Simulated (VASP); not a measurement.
# InF3 (R-3c) in VASP: further runs

Runs on InF3. Level: r2SCAN. Tasks: single point.

Everything below comes from runs of VASP 6.6.1. Logs are shortened: lines on timing, memory, paths and dates and some standing lists are left out, and cuts for length are marked.

### 1 The cell of the first run

It takes space group R-3c (No. 167, trigonal). The conventional cell has a = 5.376 Å, b = 5.376 Å, c = 14.555 Å, α = 90.00°, β = 90.00°, γ = 120.00°. In (site symmetry -3) has 6 F at 2.08 Å within 2.8 Å. F (site symmetry 2) has 2 In at 2.08 Å within 2.8 Å.

### 2 Single point, r2SCAN (15.18 Å³/atom)

File POSCAR:

```
InF3
1.0
    2.6880685538      1.5519571032      4.8517703756
   -2.6880685538      1.5519571032      4.8517703756
    0.0000000000     -3.1039142063      4.8517703756
In F
2 6
Direct
    0.0000000000      0.0000000000      0.0000000000
    0.5000000000      0.5000000000      0.5000000000
    0.8729801792      0.6270198208      0.2500000000
    0.2500000000      0.8729801792      0.6270198208
    0.6270198208      0.2500000000      0.8729801792
    0.1270198208      0.3729801792      0.7500000000
    0.7500000000      0.1270198208      0.3729801792
    0.3729801792      0.7500000000      0.1270198208
```

File INCAR.step1:

```
SYSTEM = InF3
PREC = Accurate
ENCUT = 520
ISMEAR = 0
SIGMA = 0.02
LREAL = .False.
LASPH = .True.
NELM = 80
NBANDS = 44
GGA = PE
ALGO = Normal
EDIFF = 1E-4
LWAVE = .True.
LCHARG = .False.
```

File INCAR.step2:

```
SYSTEM = InF3
PREC = Accurate
ENCUT = 520
EDIFF = 1E-6
ISMEAR = 0
SIGMA = 0.02
LREAL = .False.
LASPH = .True.
NELM = 80
ALGO = Normal
ISIF = 2
LWAVE = .False.
LCHARG = .True.
METAGGA = R2SCAN
LMIXTAU = .True.
LELF = .True.
LVHAR = .True.
NBANDS = 44
ISTART = 1
```

File KPOINTS:

```
regular mesh
0
Gamma
  6 6 6
  0 0 0
```

Potentials or basis: VASP PAW PBE potentials, release 64 (In_d, F).

Run with:

```
$ cat potpaw_PBE.64/In_d/POTCAR potpaw_PBE.64/F/POTCAR > POTCAR
$ cp INCAR.step1 INCAR
$ mpirun -np 1 vasp_std > vasp.out
$ cp INCAR.step2 INCAR
$ mpirun -np 1 vasp_std > vasp.out
```

OUTCAR:

```text
SYSTEM = InF3
   PREC = Accurate
   ENCUT = 520
   EDIFF = 1E-6
   ISMEAR = 0
   LREAL = .False.
   LASPH = .True.
   NELM = 80
   ISIF = 2
   METAGGA = R2SCAN
   ISTART = 1

 ion  position               nearest neighbor table
   1  0.000  0.000  0.000-   5 2.08   8 2.08   7 2.08   4 2.08   3 2.08   6 2.08   2 3.94   2 3.94
                             2 3.94   2 3.94   2 3.94   2 3.94
   2  0.500  0.500  0.500-   4 2.08   7 2.08   5 2.08   8 2.08   3 2.08   6 2.08   1 3.94   1 3.94
                             1 3.94   1 3.94   1 3.94   1 3.94
   3  0.873  0.627  0.250-   1 2.08   2 2.08
   4  0.250  0.873  0.627-   2 2.08   1 2.08
   5  0.627  0.250  0.873-   1 2.08   2 2.08
   6  0.127  0.373  0.750-   1 2.08   2 2.08
   7  0.750  0.127  0.373-   2 2.08   1 2.08
   8  0.373  0.750  0.127-   1 2.08   2 2.08

  LATTYP: Found a trigonal (rhomboedric) cell.
 ALAT       =     5.7596839477
 COS(alpha) =     0.5643744232

  Lattice vectors:

 A1 = (   2.6880685538,   1.5519571032,   4.8517703756)
 A2 = (  -2.6880685538,   1.5519571032,   4.8517703756)
 A3 = (   0.0000000000,  -3.1039142063,   4.8517703756)

Analysis of symmetry for initial positions (statically):
=====================================================================
 Subroutine PRICEL returns:
 Original cell was already a primitive cell.

 Routine SETGRP: Setting up the symmetry group for a
 trigonal (rhombohedral) supercell.

 Subroutine GETGRP returns: Found 12 space group operations
 (whereof  6 operations were pure point group operations)
 out of a pool of 12 trial point group operations.

The static configuration has the point symmetry S_6 .
 The point group associated with its full space group is D_3d.

Analysis of symmetry for dynamics (positions and initial velocities):
=====================================================================
 Subroutine PRICEL returns:
 Original cell was already a primitive cell.

 Routine SETGRP: Setting up the symmetry group for a
 trigonal (rhombohedral) supercell.

 Subroutine GETGRP returns: Found 12 space group operations
 (whereof  6 operations were pure point group operations)
 out of a pool of 12 trial point group operations.

The dynamic configuration has the point symmetry S_6 .
 The point group associated with its full space group is D_3d.

 Subroutine INISYM returns: Found 12 space group operations
 (whereof  6 operations are pure point group operations),
 and found     1 'primitive' translations

----------------------------------------------------------------------------------------

                                     Primitive cell

  volume of cell :     121.4427

  direct lattice vectors                    reciprocal lattice vectors
     2.688068554  1.551957103  4.851770376     0.186007161  0.107391284  0.068703444
    -2.688068554  1.551957103  4.851770376    -0.186007161  0.107391284  0.068703444
     0.000000000 -3.103914206  4.851770376     0.000000000 -0.214782569  0.068703444

  length of vectors
     5.759683948  5.759683948  5.759683948     0.225503248  0.225503248  0.225503248

  position of ions in fractional coordinates (direct lattice)
     0.000000000  0.000000000  0.000000000
     0.500000000  0.500000000  0.500000000
     0.872980179  0.627019821  0.250000000
     0.250000000  0.872980179  0.627019821
     0.627019821  0.250000000  0.872980179
     0.127019821  0.372980179  0.750000000
     0.750000000  0.127019821  0.372980179
     0.372980179  0.750000000  0.127019821

  ion indices of the primitive-cell ions
   primitive index   ion index
                 1           1
                 2           2
                 3           3
                 4           4
                 5           5
                 6           6
                 7           7
                 8           8

----------------------------------------------------------------------------------------

 KPOINTS: regular mesh

Automatic generation of k-mesh.
 Grid dimensions read from file:
 generate k-points for:    6    6    6

 Generating k-lattice:

  Cartesian coordinates                     Fractional coordinates (reciprocal lattice)
     0.031001193  0.017898547  0.011450574     0.166666667  0.000000000  0.000000000
    -0.031001193  0.017898547  0.011450574     0.000000000  0.166666667  0.000000000
     0.000000000 -0.035797095  0.011450574     0.000000000  0.000000000  0.166666667

  Length of vectors
     0.037583875  0.037583875  0.037583875

  Shift w.r.t. Gamma in fractional coordinates (k-lattice)
     0.000000000  0.000000000  0.000000000

 Subroutine IBZKPT returns following result:
 ===========================================

 Found     32 irreducible k-points:

 Following reciprocal coordinates:
            Coordinates               Weight
  0.000000  0.000000  0.000000      1.000000
  0.166667  0.000000 -0.000000      6.000000
  0.333333  0.000000  0.000000      6.000000
  0.500000  0.000000  0.000000      3.000000
  0.166667  0.166667 -0.000000      6.000000
  0.333333  0.166667  0.000000     12.000000
[... 16 lines left out ...]
  0.500000  0.500000  0.166667      6.000000
 -0.333333  0.500000  0.166667     12.000000
 [... further k-points ...]
   k-points           NKPTS =     32   k-points in BZ     NKDIM =     32   number of bands    NBANDS=     44
   number of dos      NEDOS =    301   number of ions     NIONS =      8
   total plane-waves  NPLWV = 110592
   dimension x,y,z NGX =    48 NGY =   48 NGZ =   48
   dimension x,y,z NGXF=    96 NGYF=   96 NGZF=   96
   ions per type =               2   6
   NGX,Y,Z   is equivalent  to a cutoff of  13.85, 13.85, 13.85 a.u.
   NGXF,Y,Z  is equivalent  to a cutoff of  27.71, 27.71, 27.71 a.u.
 SYSTEM =  InF3
   PREC   = accura    normal or accurate (medium, high low for compatibility)
   ISTART =      1    job   : 0-new  1-cont  2-samecut
   ICHARG =      0    charge: 1-file 2-atom 10-const
   ISPIN  =      1    spin polarized calculation?
   LNONCOLLINEAR =      F non collinear calculations
   LSORBIT =      F    spin-orbit coupling
   LASPH  =      T    aspherical Exc in radial PAW
   ENCUT  =  520.0 eV  38.22 Ry    6.18 a.u.  10.71 10.71 10.71*2*pi/ulx,y,z
   NELM   =     80;   NELMIN=  2; NELMDL=  0     # of ELM steps
   EDIFF  = 0.1E-05   stopping-criterion for ELM
   LREAL  =      F    real-space projection
   EDIFFG = 0.1E-04   stopping-criterion for IOM
   NSW    =      0    number of steps for IOM
   IBRION =     -1    ionic relax: 0-MD 1-quasi-New 2-CG
   NFREE  =      0    steps in history (QN), initial steepest desc. (CG)
   ISIF   =      2    stress and relaxation
   ISYM   =      2    0-nonsym 1-usesym 2-fastsym
   POTIM  = 0.5000    time-step for ionic-motion
   TEBEG  =    0.0;   TEEND  =   0.0 temperature during run
   PSTRESS=    0.0 pullay stress
   NELECT =      68.0000    total number of electrons
   NUPDOWN=      -1.0000    fix difference up-down
   EMIN   =  10.00;   EMAX   =-10.00  energy-range for DOS
   EFERMI =   0.00;   METHOD = LEGACY
   ISMEAR =     0;   SIGMA  =   0.02  broadening in eV -4-tet -1-fermi 0-gaus
   EFERMI_NEDOS =   21; number of points for ismear=-14 and -15
   IALGO  =     38    algorithm
   IMIX   =      4    mixing-type and parameters
     AMIX     =   0.40;   BMIX     =  1.00
     AMIX_MAG =   1.60;   BMIX_MAG =  1.00
  volume/ion in A,a.u.               =      15.18       102.44
  Fermi-wavevector in a.u.,A,eV,Ry     =   1.349338  2.549878 24.772290  1.820712
  Thomas-Fermi vector in A             =   2.476933
   LORBIT       =      0    0 simple, 1 ext, 2 COOP (PROOUT), +10 PAW based schemes
   METAGGA = R2SCAN    functional components
   LHFCALC =     F    Hartree Fock is set to
   AEXX    =    0.0000 exact exchange contribution
   IVDW    =     0    specifies the selected vdW correction
   LEPSILON=     F    determine dielectric tensor
   LRPA    =     F    only Hartree local field effects (RPA)
 non-spin polarized calculation
 Gauss-broadening in eV      SIGMA  =   0.02
  energy-cutoff  :      520.00
  volume of cell :      121.44
 maximum number of plane-waves:      3282
 NGX is ok and might be reduce to    48
   NGX = 21   NGY = 21   NGZ = 21

 number of electron      68.0000017 magnetization

 Free energy of the ion-electron system (eV)
  ---------------------------------------------------
  ext. energy  EPLUGINS =         0.00000000
  ---------------------------------------------------
  free energy    TOTEN  =       -85.98891800 eV

  energy without entropy =      -85.98891800  energy(sigma->0) =      -85.98891800

 E-fermi :  -1.8743     XC(G=0):  -9.5363

 val. band max:       -1.9726323756   @ k =   0.5000   0.5000   0.0000
 cond. band min:       3.1331828736   @ k =   0.0000   0.0000   0.0000
 fundamental gap:      5.1058152492
 Fermi energy:        -1.8742996814

 k-point     1 :       0.0000    0.0000    0.0000
  band No.  band energies     occupation
      1     -23.3816      2.00000
      2     -22.9898      2.00000
      3     -22.9898      2.00000
      4     -22.8738      2.00000
      5     -22.8278      2.00000
      6     -22.8278      2.00000
[... 36 lines left out ...]
     43      13.0340      0.00000
     44      13.3369      0.00000

 k-point     2 :       0.1667    0.0000   -0.0000
  band No.  band energies     occupation
      1     -23.3453      2.00000
      2     -22.9833      2.00000
      3     -22.9818      2.00000
      4     -22.8849      2.00000
      5     -22.8599      2.00000
      6     -22.8408      2.00000
[... 36 lines left out ...]
     43      12.9044      0.00000
     44      13.5602      0.00000

 k-point     3 :       0.3333    0.0000    0.0000
  band No.  band energies     occupation
      1     -23.2464      2.00000
      2     -22.9871      2.00000
      3     -22.9602      2.00000
      4     -22.9421      2.00000
      5     -22.8972      2.00000
      6     -22.8742      2.00000
[... 976 lines left out ...]
     43      13.4768      0.00000
     44      13.9850      0.00000

 k-point    24 :      -0.3333    0.5000    0.1667
  band No.  band energies     occupation
      1     -23.1677      2.00000
      2     -23.0929      2.00000
      3     -22.9568      2.00000
      4     -22.9146      2.00000
      5     -22.8937      2.00000
      6     -22.8799      2.00000
[... 36 lines left out ...]
     43      13.7017      0.00000
     44      13.8434      0.00000

 [... further k-points ...]

------------------------ aborting loop because EDIFF is reached ----------------------------------------

  FORCE on cell =-STRESS in cart. coord.  units (eV):
  Direction    XX          YY          ZZ          XY          YZ          ZX
  --------------------------------------------------------------------------------------
  -------------------------------------------------------------------------------------
  Total        0.2699126      0.2699126      0.2693947      0.0000000      0.0000000      0.0000000
  in kB        3.5609193      3.5609193      3.5540878      0.0000000      0.0000000      0.0000000
  external PRESSURE =       3.5586421 kB  Pullay stress =       0.0000000 kB

 VOLUME and BASIS-vectors are now :
 -----------------------------------------------------------------------------
  energy-cutoff  :      520.00
  volume of cell :      121.44
      direct lattice vectors                 reciprocal lattice vectors
     2.688068554  1.551957103  4.851770376     0.186007161  0.107391284  0.068703444
    -2.688068554  1.551957103  4.851770376    -0.186007161  0.107391284  0.068703444
     0.000000000 -3.103914206  4.851770376     0.000000000 -0.214782569  0.068703444

 POSITION                                       TOTAL-FORCE (eV/Angst)
 -----------------------------------------------------------------------------------
      0.00000      0.00000      0.00000         0.000000      0.000000     -0.000000
      0.00000      0.00000      7.27766         0.000000     -0.000000     -0.000000
      0.66116      1.55196      8.49060         0.054438      0.000000     -0.000000
     -1.67461     -0.20340      8.49060        -0.027219      0.047145     -0.000000
      1.01346     -1.34856      8.49060        -0.027219     -0.047145     -0.000000
     -0.66116     -1.55196      6.06471        -0.054438     -0.000000      0.000000
      1.67461      0.20340      6.06471         0.027219     -0.047145     -0.000000
     -1.01346      1.34856      6.06471         0.027219      0.047145     -0.000000
 -----------------------------------------------------------------------------------
    total drift:                                0.000000     -0.000000      0.000000

  FREE ENERGIE OF THE ION-ELECTRON SYSTEM (eV)
  ---------------------------------------------------
  free  energy   TOTEN  =       -85.9889179965 eV

  energy  without entropy=      -85.9889179965  energy(sigma->0) =      -85.98891800
```

It took 10 min on 1 thread of Intel Xeon 6975P-C (Granite Rapids), shared host; peak memory 0.43 GiB.

Results:

* Free energy: -85.9889 eV
* Pressure: 0.4 GPa
* Largest force: 0.054 eV/Å
* Band gap on the k mesh: 5.11 eV (least direct gap 5.16 eV)

Forces on the atoms (eV/Å):
```
In   0.000  0.000  0.000
In   0.000  0.000  0.000
F    0.054  0.000  0.000
F   -0.027  0.047  0.000
F   -0.027 -0.047  0.000
F   -0.054  0.000  0.000
F    0.027 -0.047  0.000
F    0.027  0.047  0.000
```

Caveat: the PAW data sets were made with another functional, which shifts forces and pressure a little; spin-orbit coupling is left out, which moves the levels of the heavy elements. A k mesh can miss the band edges.

[end of part 1 of 2]
